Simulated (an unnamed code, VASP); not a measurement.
## Cross-check of CaSi2 between VASP and the unnamed code

One calculation is typed for both programs; each brings its own data sets and cutoff. How far apart do they land? The cell is taken from a series of runs on this material, whose earlier steps may have relaxed, scaled, displaced or heated it; both programs get it as it stands.

Calculated with the unnamed code; plane waves, with VASP 6.6.1 beside it; single point at PBEsol.

### Step 1. The starting structure

It takes space group R-3m (No. 166, trigonal). Conventional cell: a = 3.838 Å, b = 3.838 Å, c = 15.836 Å, α = 90.00°, β = 90.00°, γ = 120.00°. Nearest to Ca lie 8 Si at 3.10 to 3.12 Å. Nearest to Si lie 3 Si at 2.41 Å and 4 Ca at 3.10 to 3.12 Å. Farther neighbours are not listed.

### Step 2. VASP: single point, PBEsol

A single point gives forces, pressure and levels at one fixed geometry, so differences don't come from the geometry; what else differs is listed under the comparison.

Lines of VASP's logs that name or quote its potential files are left out.

INCAR

```
SYSTEM = CaSi2
PREC = Accurate
ENCUT = 400
EDIFF = 1E-06
NELM = 100
ISMEAR = -1
SIGMA = 0.05
LREAL = .FALSE.
ALGO = Normal
GGA = PS
NBANDS = 15
LORBIT = 11
LWAVE = .FALSE.
LCHARG = .FALSE.
KPAR = 4
ISIF = 2
```

POSCAR

```
CaSi2
1.0
    1.9191307342      1.1080106460      5.2785132902
   -1.9191307342      1.1080106460      5.2785132902
    0.0000000000     -2.2160212920      5.2785132902
Ca Si
1 2
Direct
    0.0000000000      0.0000000000      0.0000000000
    0.1968395500      0.1968395500      0.1968395500
    0.8031604500      0.8031604500      0.8031604500
```

KPOINTS

```
Automatic mesh
0
Gamma
8 8 8
0 0 0
```

Potentials, in the order of the species: Ca_sv and Si (PBE family, release 64).

Command:

```
> mpirun -np 4 vasp_std
```

Numbers of over 12 decimals in the logs are rounded to 6 here.

Output:

```text
[banner, memory and clock lines left out]
running    4 mpi-ranks, on    1 nodes
 distrk:  each k-point on    1 cores,    4 groups
 distr:  one band on    1 cores,    1 groups

 POSCAR found type information on POSCAR CaSi
 POSCAR found :  2 types and       3 ions
|                                                                             |
|               ----> ADVICE to this user running VASP <----                  |
|                                                                             |
|     You enforced a specific xc type in the INCAR file but a different       |
|     [... a line on the potential file left out ...]
|     I HOPE YOU KNOW WHAT YOU ARE DOING!                                     |
|                                                                             |

 LDA part: xc-table for (Slater+PW92), standard interpolation
 POSCAR, INCAR and KPOINTS ok, starting setup
 FFT: planning ... GRIDC
 FFT: planning ... GRID_SOFT
 FFT: planning ... GRID
 WAVECAR not read
 entering main loop
       N       E                     dE             d eps       ncg     rms          rms(c)
DAV:   1     0.782743623511E+02    0.78274E+02   -0.70372E+03  1950   0.880E+02
DAV:   2    -0.122135042191E+02   -0.90488E+02   -0.88086E+02  2398   0.221E+02
DAV:   3    -0.150098372328E+02   -0.27963E+01   -0.27811E+01  3328   0.356E+01
DAV:   4    -0.150940981600E+02   -0.84261E-01   -0.84230E-01  2554   0.529E+00
DAV:   5    -0.150961868864E+02   -0.20887E-02   -0.20886E-02  3155   0.710E-01    0.555E+00
DAV:   6    -0.149278127970E+02    0.16837E+00   -0.12697E-01  2608   0.193E+00    0.326E+00
DAV:   7    -0.148646530690E+02    0.63160E-01   -0.14430E-01  2610   0.235E+00    0.299E-01
DAV:   8    -0.148642440451E+02    0.40902E-03   -0.21680E-02  2637   0.704E-01    0.154E-01
DAV:   9    -0.148643571822E+02   -0.11314E-03   -0.12604E-03  2604   0.205E-01    0.878E-02
DAV:  10    -0.148644003887E+02   -0.43206E-04   -0.26717E-04  2675   0.818E-02    0.177E-02
DAV:  11    -0.148643957989E+02    0.45898E-05   -0.22048E-05  2776   0.355E-02    0.160E-02
DAV:  12    -0.148643961389E+02   -0.34001E-06   -0.11602E-06  1648   0.679E-03
   1 F= -.14864396E+02 E0= -.14860755E+02  d E =-.728327E-02
```

From OUTCAR (step 2):

```text
ion  position               nearest neighbor table
   1  0.000  0.000  0.000-   3 3.10   2 3.10   3 3.10   3 3.10   2 3.10   2 3.10   3 3.12   2 3.12

  LATTYP: Found a trigonal (rhomboedric) cell.
 ALAT       =     5.7248102957
 COS(alpha) =     0.7752410902

 Subroutine GETGRP returns: Found 12 space group operations
 (whereof 12 operations were pure point group operations)

The static configuration has the point symmetry D_3d.

 Found     65 irreducible k-points:

   k-points           NKPTS =     65   k-points in BZ     NKDIM =     65   number of bands    NBANDS=     15

   dimension x,y,z NGX =    40 NGY =   40 NGZ =   40
   dimension x,y,z NGXF=    80 NGYF=   80 NGZF=   80

   ENCUT  =  400.0 eV  29.40 Ry    5.42 a.u.   9.34  9.34  9.34*2*pi/ulx,y,z

   NELECT =      18.0000    total number of electrons

 k-points in reciprocal lattice and weights: Automatic mesh
   0.00000000  0.00000000  0.00000000       0.002
   0.12500000  0.00000000  0.00000000       0.012
   0.25000000  0.00000000  0.00000000       0.012
   0.37500000 -0.00000000  0.00000000       0.012
   0.50000000  0.00000000  0.00000000       0.006
   0.12500000  0.12500000  0.00000000       0.012
   0.25000000  0.12500000  0.00000000       0.023
   0.37500000  0.12500000  0.00000000       0.023
   0.50000000  0.12500000  0.00000000       0.023
[...]
-0.37500000  0.50000000  0.37500000       0.012
   0.50000000  0.50000000  0.50000000       0.002

 average (electrostatic) potential at core
       1 -44.4271       2 -83.8620       3 -83.8620

 E-fermi :   5.1370

 k-point     1 :       0.0000    0.0000    0.0000
  band No.  band energies     occupation
    ...
      5      -6.0472      2.00000
      6       0.8991      2.00000
      7       2.7663      2.00000
      8       4.1788      2.00000
      9       4.1788      2.00000
     10       7.0814      0.00000
     11       8.0918      0.00000
     12       8.0918      0.00000
     13       8.0927      0.00000
     14       8.0927      0.00000
    ...

 k-point     2 :       0.1250    0.0000    0.0000
  band No.  band energies     occupation
    ...
      5      -5.8518      2.00000
      6       0.8605      2.00000
      7       3.0086      2.00000
      8       3.1123      2.00000
      9       3.8695      2.00000
     10       7.3001      0.00000
     11       7.6748      0.00000
     12       7.9009      0.00000
     13       8.5425      0.00000
     14       9.0865      0.00000
    ...

 k-point     3 :       0.2500    0.0000    0.0000
  band No.  band energies     occupation
    ...
      5      -5.2834      2.00000
      6       0.3282      2.00000
      7       1.9952      2.00000
      8       3.3031      2.00000
      9       3.6047      2.00000
     10       6.2830      0.00000
     11       6.9042      0.00000
     12       8.2296      0.00000
     13       8.2873      0.00000
     14       9.3914      0.00000
    ...

  Total       -0.5489664     -0.5489664     -0.6389566      0.0000000     -0.0000000      0.0000000
  in kB      -13.0600543    -13.0600543    -15.2009453      0.0000000     -0.0000000      0.0000000
  external PRESSURE =     -13.7736846 kB  Pullay stress =       0.0000000 kB

  energy-cutoff  :      400.00
  volume of cell :       67.35
      direct lattice vectors                 reciprocal lattice vectors
     1.919130734  1.108010646  5.278513290     0.260534622  0.150419734  0.063149094
    -1.919130734  1.108010646  5.278513290    -0.260534622  0.150419734  0.063149094
     0.000000000 -2.216021292  5.278513290     0.000000000 -0.300839468  0.063149094

 POSITION                                       TOTAL-FORCE (eV/Angst)
 -----------------------------------------------------------------------------------
      0.00000      0.00000      0.00000        -0.000000      0.000000      0.000000
      0.00000      0.00000      3.11706         0.000000      0.000000      0.070359
      0.00000      0.00000     12.71848         0.000000      0.000000     -0.070359
 -----------------------------------------------------------------------------------
    total drift:                               -0.000000     -0.000000     -0.000000

  FREE ENERGIE OF THE ION-ELECTRON SYSTEM (eV)
  ---------------------------------------------------
  free  energy   TOTEN  =       -14.8643961389 eV

  energy  without entropy=      -14.8571128731  energy(sigma->0) =      -14.86075451

 total charge
# of ion       s       p       d       tot
------------------------------------------
    1        2.042   5.848   0.277   8.167
    2        0.766   0.895   0.000   1.661
    3        0.766   0.895   0.000   1.661
--------------------------------------------------
tot          3.574   7.639   0.277  11.490

[... 3 further parts left out ...]
```

The PAW data sets were made with PBE, which is usual practice but a small mismatch for other functionals.

### Step 3. The unnamed code: single point, PBEsol

The unnamed code runs on its default PAW (the set named soft_2) files.

The same cell, functional, mesh and smearing now go to the unnamed code, which takes its cutoff from its data sets.

input.yaml

```yaml
crystal:
  lattice:
    - [1.9191307342, 1.108010646, 5.2785132902]
    - [-1.9191307342, 1.108010646, 5.2785132902]
    - [0.0, -2.216021292, 5.2785132902]
  atoms:
    - { symbol: Ca, position: [0.0, 0.0, 0.0] }
    - { symbol: Si, position: [0.19683955, 0.19683955, 0.19683955] }
    - { symbol: Si, position: [0.80316045, 0.80316045, 0.80316045] }
kpoints:
  mp_grid: { grid: [8, 8, 8] }
scf:
  occupations: { method: fermi_dirac, width: 0.05 }
  n_extra_bands: 4
hamiltonian:
  xc: pbesol
  pseudopotentials: { kind: paw }
output:
  forces: true
  stress: true
```

Command:

```
> dft run input.yaml --threads 2 --pin off --max-ram 6144MiB --backend cpu --events-out ev --progress --plain --runs-dir out
```

Output:

```text
basis.fft_grid_basis auto: the FFT boxes are laid along the combinations [[1, 0, -1], [0, 1, -1], [0, 0, 1]] of the cell's own vectors, 3.838, 3.838 and 5.725 Å long. The dense box has 27×27×40 points. Along the cell's own vectors, as sized, it would have 40×40×40, 2.19 times as many. Of the 12 symmetry operations that the crystal satisfies within crystal.symmetry.tolerance (time reversal apart; of a slab, those that [...]
scf.n_extra_bands = 4 over 9 filled bands (N_el = 18.0): the run solves 13 bands
Engine: dft, aarch64-unknown-linux-gnu
Pseudopotentials: kind: paw
Pseudopotential: Ca, paw, valence charge 10, recommended cutoff 420 eV (normal), Ca.paw
Pseudopotential: Si, paw, valence charge 4, recommended cutoff 420 eV (normal), Si.paw
Functional definition: PBEsol
  exchange = pbesol_x
  correlation = pbesol_c
Crystal: 3 atoms, lattice volume = 67.346 Å³
Basis set: ecut = 420 eV, 1325 PW (Γ), FFT grids on a1−a3, a2−a3, a3, exchange–correlation on 54×54×80 points (8 copies of the dense FFT grid, shifted against one another)
Bands: 13, of which v1, the nominal top of the filled ones, is band 9 counted from 1 (8 counted from 0)
Symmetry: 12 space group operations
Space group: R-3m (ITA 166), of the structure as read, at distance tolerance 4.1e-5 Å
k-points: 65 of 512
Non-local potential: Ca, projectors of the file, l = 0: 3, l = 1: 2, l = 2: 2
Non-local potential: Si, projectors of the file, l = 0: 2, l = 1: 2, l = 2: 2
PAW form: soft (Blöchl's): semilocal exchange-correlation on the pseudo side does not see the compensation charge
PAW frozen core: Ca, regenerated for the run's functional, and the local potential with it (the file was generated under x = pbe(κ = 0.804, μ = 0.219515), c = pbe(β = 0.066725))
PAW frozen core: Si, regenerated for the run's functional, and the local potential with it (the file was generated under x = pbe(κ = 0.804, μ = 0.219515), c = pbe(β = 0.066725))
PAW one-centre angular grid: Ca, 110 points (default); XC on 64 Gauss nodes
PAW one-centre angular grid: Si, 110 points (default); XC on 64 Gauss nodes
Initial density: superposition of atomic densities (neutral atoms: chi_scale 0, normalization atom), corrected by the library's trained network
Initial wavefunctions: pseudopotential atomic-orbital guess
Functional: x = pbesol(κ = 0.804, μ = 0.123457), c = pbesol(β = 0.046)
SCF iter   1: F=—  HF=-3037.960246 eV  |F-HF|=—  |Δ(HF+E_count)|=         —  Δρ=2.46e-3  dr2=3.91e-3  ethr=1.77e-3  ⟨swp⟩=7.5  Hψ=6246  notcnv=0
preconditioner: auto → Kerker (q_TF=auto, 2.190 Å⁻¹)  [metal: Δε(μ)=0.027 eV  Ē_g=6.848 eV  σ=0.050 eV  W_gap=0.13  n_scr=14 (ndim 8)  ℏωp=14.3 eV  f_vac=0.000  D(μ)=0.91/eV (n_scr^D=2)]
SCF iter   2: F=—  HF=-3037.959895 eV  |F-HF|=—  |Δ(HF+E_count)|=   3.51e-4  Δρ=1.44e-3  dr2=1.44e-3  ethr=2.17e-5  ⟨swp⟩=2.2  Hψ=1681  notcnv=0
SCF iter   3: F=—  HF=-3037.959732 eV  |F-HF|=—  |Δ(HF+E_count)|=   1.63e-4  Δρ=2.58e-4  dr2=9.36e-5  ethr=8.02e-6  ⟨swp⟩=2.0  Hψ=1403  notcnv=0
SCF iter   4: F=—  HF=-3037.959725 eV  |F-HF|=—  |Δ(HF+E_count)|=   7.05e-6  Δρ=1.03e-4  dr2=2.14e-5  ethr=5.20e-7  ⟨swp⟩=1.8  Hψ=1040  notcnv=0
SCF iter   5: F=—  HF=-3037.959723 eV  |F-HF|=—  |Δ(HF+E_count)|=   2.84e-6  Δρ=2.12e-5  dr2=7.32e-7  ethr=1.19e-7  ⟨swp⟩=2.0  Hψ=1047  notcnv=0
SCF iter   6: F=-3037.959722 eV  HF=-3037.959722 eV  |F-HF|=3.28e-8  |Δ(HF+E_count)|=   6.18e-8  Δρ=5.39e-6  dr2=5.70e-8  ethr=5.56e-10  ⟨swp⟩=4.2  Hψ=2836  notcnv=0
SCF 1 converged in 6 iterations: F = -3037.959722 eV  dr2 = 5.70e-8
  greatest PAW one-centre occupation: 0.995 electrons in one spin orbital (limit 2), on the Ca atom at site 0 (counted from 0), in its partial waves of l = 0
SCF converged after 6 iterations
Free energy (F): -3037.959722 eV
Harris-Foulkes:  -3037.959722 eV  (|F-HF|=3.28e-8)
Internal energy: -3037.952440 eV  (E = F + TS)
E sigma→0 (E₀):  -3037.956081 eV
Entropy (-TS):   -0.007283 eV (-2.428 meV/atom)
Fermi energy:    7.234767 eV
--- Per-component energies (eV) ---
  E_band       = -128.079217
  E_kinetic    = 358.131028
  E_local      = -839.947666  (includes V_loc(G=0)·N_el)
  E_nonlocal   = 116.352308
  E_hartree    = 285.471560
  E_xc         = -245.217514
  E_vxc        = -264.032035  (∫ρ·V_xc dr)
  E_paw        = -1834.427252  (= ΣΔE_a)
  E_vpaw       = -69.529434  (= ΣTr[D̂ρ^β])
  E_aug_tail   = 0.000007  (compensation charges beyond the density's cutoff)
  E_ewald      = -878.496827
  E_core_change = 0.181916  (= ΣΔE_core)
  E_smearing   = -0.007283  (= −TS)
  E_closure    = -0.000000  (closes the sum)
  Σ components = -3037.959722   (vs F -3037.959722, Δ=0.00e0)
--- Forces (eV/Å), atoms counted from 1 ---
  atom   1  Ca     0.00000000    -0.00000000    -0.00000000
  atom   2  Si    -0.00000000     0.00000000     0.07265711
  atom   3  Si     0.00000000    -0.00000000    -0.07265711
  max |Σ_I F_I| component: 1.85e-17 eV/Å
--- Stress (GPa, compression-positive) ---
       -1.403023      -0.000000      -0.000000
       -0.000000      -1.403023       0.000000
       -0.000000       0.000000      -1.669121
  P = ⅓ Tr σ = -1.4917 GPa (-14.917 kbar)
```

The job ended after 1.6 s (2 threads of Arm Neoverse V1, shared host; peak memory 0.34 GiB).

The run ends at a pressure of -1.49 GPa, with forces up to 0.073 eV/Å.

### Step 4. Differences

Known differences besides the potentials themselves: the cutoff is 420 eV in the unnamed code and 400 eV in VASP; the unnamed code makes its cores anew for this functional, VASP keeps those of its PBE data sets; VASP leaves aspherical gradient terms in its spheres out (LASPH is not set), the unnamed code keeps them. Total energies have different zeros and are not compared.

The two programs side by side:

```tsv
quantity	unnamed code	VASP	difference
pressure (GPa)	-1.49	-1.38	-0.11
```

Forces (eV/Å; atoms numbered as in POSCAR):

```tsv
atom	unnamed code x, y, z	VASP x, y, z
Ca1	0.000, 0.000, 0.000	0.000, 0.000, 0.000
Si2	0.000, 0.000, 0.073	0.000, 0.000, 0.070
Si3	0.000, 0.000, -0.073	0.000, 0.000, -0.070
```

The forces differ by 1.1 meV/Å r.m.s., which is 3.3 % of the r.m.s. force of 0.03 eV/Å (both taken over all components).

### Step 5. Outcome

| Property | Result |
| --- | --- |
| r.m.s. force difference (single point, PBEsol) | 1.1 meV/Å |

**Reading.** The r.m.s. force difference is 1.1 meV/Å (single point, PBEsol), within the 12 meV/Å picked in this series as the mark of a large difference. How closely two codes agree says nothing of how well the functional describes the real material.

[Lines on the potential files, build, host, timing and source positions are cut from VASP's logs without a mark.]

[Logs are printed without paths, hosts, clocks, repeated set-up lines and the standing remarks that a program may print on its own settings, such as how far it seeks lower states.]

[Hosts, paths, dates, database ids (printed as entryN), source tags and the programs' standing remarks are cut or masked in the printed files.]
